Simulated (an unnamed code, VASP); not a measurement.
# Cs3AlTe3 (P2_1/c): VASP beside the unnamed code, part 3 of 3

Wanted: the spread between two codes on one cell, functional and k mesh. Of the first pair: The structure shown is the start of the unnamed-code relaxation below; VASP solves that cell, so the two are compared at the walk's first step.

VASP 6.6.1 and the unnamed code.

So far. Step 4 (Side by side): The forces differ by 9.2 meV/Å r.m.s., which is 31.1 % of the r.m.s. force of 0.030 eV/Å (both taken over all components). Step 5 (unnamed code: relaxation, PBEsol): This is the run of step 2 again, met here at its other cell.

## 6. VASP: single point, PBEsol, relaxed cell, pair 2

Level of this step: PBEsol; plane waves and PAW (Cs_sv, Al, Te) (VASP).

The same cell, functional, mesh and smearing now go to VASP, with its own data sets.

INCAR

```
SYSTEM = Cs3AlTe3
PREC = Accurate
ENCUT = 500
EDIFF = 1E-06
NELM = 120
ISMEAR = -1
SIGMA = 0.01
LREAL = .FALSE.
ALGO = Normal
GGA = PS
NBANDS = 116
LORBIT = 11
LWAVE = .FALSE.
LCHARG = .FALSE.
ISIF = 2
LASPH = .TRUE.
GGA_COMPAT = .FALSE.
EFERMI = MIDGAP
KPAR = 4
```

POSCAR

```
Cs3AlTe3
1.0
    9.0602758126      0.0000000000     -0.0434992169
    0.0000000000     14.2660958664      0.0000000000
   -7.0959801957      0.0000000000      9.5929264238
Cs Al Te
12 4 12
Direct
    0.3530675149      0.5772726575      0.1110008367
    0.6469324851      0.0772726575      0.3889991633
    0.6469324851      0.4227273425      0.8889991633
    0.3530675149      0.9227273425      0.6110008367
    0.1210893183      0.3080274178      0.9033922287
    0.8789106817      0.8080274178      0.5966077713
    0.8789106817      0.6919725822      0.0966077713
    0.1210893183      0.1919725822      0.4033922287
    0.3743696954      0.8755156134      0.0175373280
    0.6256303046      0.3755156134      0.4824626720
    0.6256303046      0.1244843866      0.9824626720
    0.3743696954      0.6244843866      0.5175373280
    0.0692603254      0.5583079923      0.6604487366
    0.9307396746      0.0583079923      0.8395512634
    0.9307396746      0.4416920077      0.3395512634
    0.0692603254      0.9416920077      0.1604487366
    0.1432600425      0.1103090426      0.1107720660
    0.8567399575      0.6103090426      0.3892279340
    0.8567399575      0.8896909574      0.8892279340
    0.1432600425      0.3896909574      0.6107720660
    0.3576691350      0.8335449522      0.3115423056
    0.6423308650      0.3335449522      0.1884576944
    0.6423308650      0.1664550478      0.6884576944
    0.3576691350      0.6664550478      0.8115423056
    0.1147828208      0.0564005180      0.7365681914
    0.8852171792      0.5564005180      0.7634318086
    0.8852171792      0.9435994820      0.2634318086
    0.1147828208      0.4435994820      0.2365681914
```

KPOINTS

```
Automatic mesh
0
Gamma
4 2 3
0 0 0
```

PAW data sets: Cs_sv, Al and Te (PBE family, release 64).

On the command line:

```console
$ mpirun -np 4 vasp_std
```

Log:

```text
[banner, memory and clock lines left out]
running    4 mpi-ranks, on    1 nodes
[...]
[... a notice as in an earlier step ...]

 [... a notice as in an earlier step ...]

 LDA part: xc-table for (Slater+PW92), standard interpolation
 POSCAR, INCAR and KPOINTS ok, starting setup
[...]
entering main loop
       N       E                     dE             d eps       ncg     rms          rms(c)
DAV:   1     0.125699342624E+04    0.12570E+04   -0.69961E+04  3248   0.129E+03
DAV:   2     0.529911916195E+02   -0.12040E+04   -0.11728E+04  4352   0.213E+02
DAV:   3    -0.968508173090E+02   -0.14984E+03   -0.14937E+03  3712   0.825E+01
DAV:   4    -0.100440331559E+03   -0.35895E+01   -0.35826E+01  3768   0.152E+01
[...]
DAV:  13    -0.967826488267E+02   -0.85145E-04   -0.29227E-04  3624   0.349E-02    0.425E-02
DAV:  14    -0.967826681485E+02   -0.19322E-04   -0.48454E-05  3920   0.139E-02    0.347E-02
DAV:  15    -0.967826683001E+02   -0.15156E-06   -0.75303E-06  3112   0.594E-03
   1 F= -.96782668E+02 E0= -.96782668E+02  d E =0.000000E+00
```

Parts of OUTCAR (step 6):

```text
  Total        0.6408922      0.6308942      0.6453442      0.0000000      0.0000000     -0.0525717
  in kB        0.8310803      0.8181154      0.8368535      0.0000000      0.0000000     -0.0681726
  external PRESSURE =       0.8286831 kB  Pullay stress =       0.0000000 kB

 POSITION                                       TOTAL-FORCE (eV/Angst)
 -----------------------------------------------------------------------------------
      2.41123      8.23543      1.04946        -0.001187      0.001200      0.003246
      3.10106      1.10238      3.70350         0.001187      0.001200     -0.003246
     -0.44693      6.03067      8.49996         0.001187     -0.001200     -0.003246
     -1.13676     13.16372      5.84593        -0.001187     -0.001200      0.003246
     -5.31335      4.39435      8.66091        -0.000226      0.001983     -0.000070
      3.72966     11.52740      5.68498         0.000226      0.001983      0.000070
      7.27765      9.87175      0.88852         0.000226     -0.001983      0.000070
     -1.76536      2.73870      3.86444        -0.000226     -0.001983     -0.000070
      3.26745     12.49019      0.15195         0.003288     -0.003008      0.002193
      2.24484      5.35714      4.60101        -0.003288     -0.003008     -0.002193
     -1.30315      1.77591      9.39748        -0.003288      0.003008     -0.002193
     -0.28054      8.90895      4.94841         0.003288      0.003008      0.002193
     -4.05901      7.96488      6.33262         0.001180      0.001799     -0.001140
      2.47532      0.83183      8.01327        -0.001180      0.001799      0.001140
[...]
-----------------------------------------------------------------------------------
    total drift:                                0.000000      0.000000     -0.000000

  FREE ENERGIE OF THE ION-ELECTRON SYSTEM (eV)
  ---------------------------------------------------
  free  energy   TOTEN  =       -96.7826683001 eV

  energy  without entropy=      -96.7826683001  energy(sigma->0) =      -96.78266830

[... 1 part as in an earlier step ...]

[... 2 further parts left out ...]
[key lines of the parts left out:]
E-fermi :   2.8839
```

The run ends at a pressure of 0.08 GPa, with forces up to 0.026 eV/Å.

## 7. Side by side

What differs besides the data sets and the points named for the pairs above, as far as they apply: the data sets hold 312 valence electrons in the unnamed code (on its default PAW (the set named soft_2) files) and 192 in VASP; the cutoff is 420 eV in the unnamed code and 500 eV in VASP; the unnamed code's pressure holds a Pulay correction, VASP's none. Total energies have different zeros and are not compared.

Both answers:

```
              quantity  unnamed  VASP  difference
        pressure (GPa)    0.00   0.08       -0.08
gap on the k mesh (eV)   2.278  2.272      +0.006
```

The largest component of a force difference here is 23 meV/Å. A gap on the mesh is an upper bound, since the band edges may lie between its points.

## 8. Summary of results

```yaml
r_m_s_force_difference_single_point_pbesol_start_cell_pair_1: 9.2 meV/Å
difference_in_gap_on_the_k_mesh_single_point_pbesol_relaxed_cell_pair_2: 0.0061 eV
r_m_s_force_difference_single_point_pbesol_relaxed_cell_pair_2: 9.6 meV/Å
```

The r.m.s. force difference is 9.6 meV/Å (single point, PBEsol, relaxed cell, pair 2), within the 12 meV/Å picked in this series as the mark of a large difference. The data sets hold unlike numbers of valence electrons (312 in the unnamed code and 192 in VASP), so part of the differences may come from the potentials. Such differences can come from data sets, numerical settings and the points named under the comparisons, not from the functional's error against experiment.

[Lines on the potential files, build, host, timing and source positions are cut from VASP's logs without a mark.]

[Logs are printed without paths, hosts, clocks, repeated set-up lines and the standing remarks that a program may print on its own settings, such as how far it seeks lower states.]

[Hosts, paths, dates, database ids (printed as entryN), source tags and the programs' standing remarks are cut or masked in the printed files.]

[VASP runs that did not converge can be left out without a line of their own.]
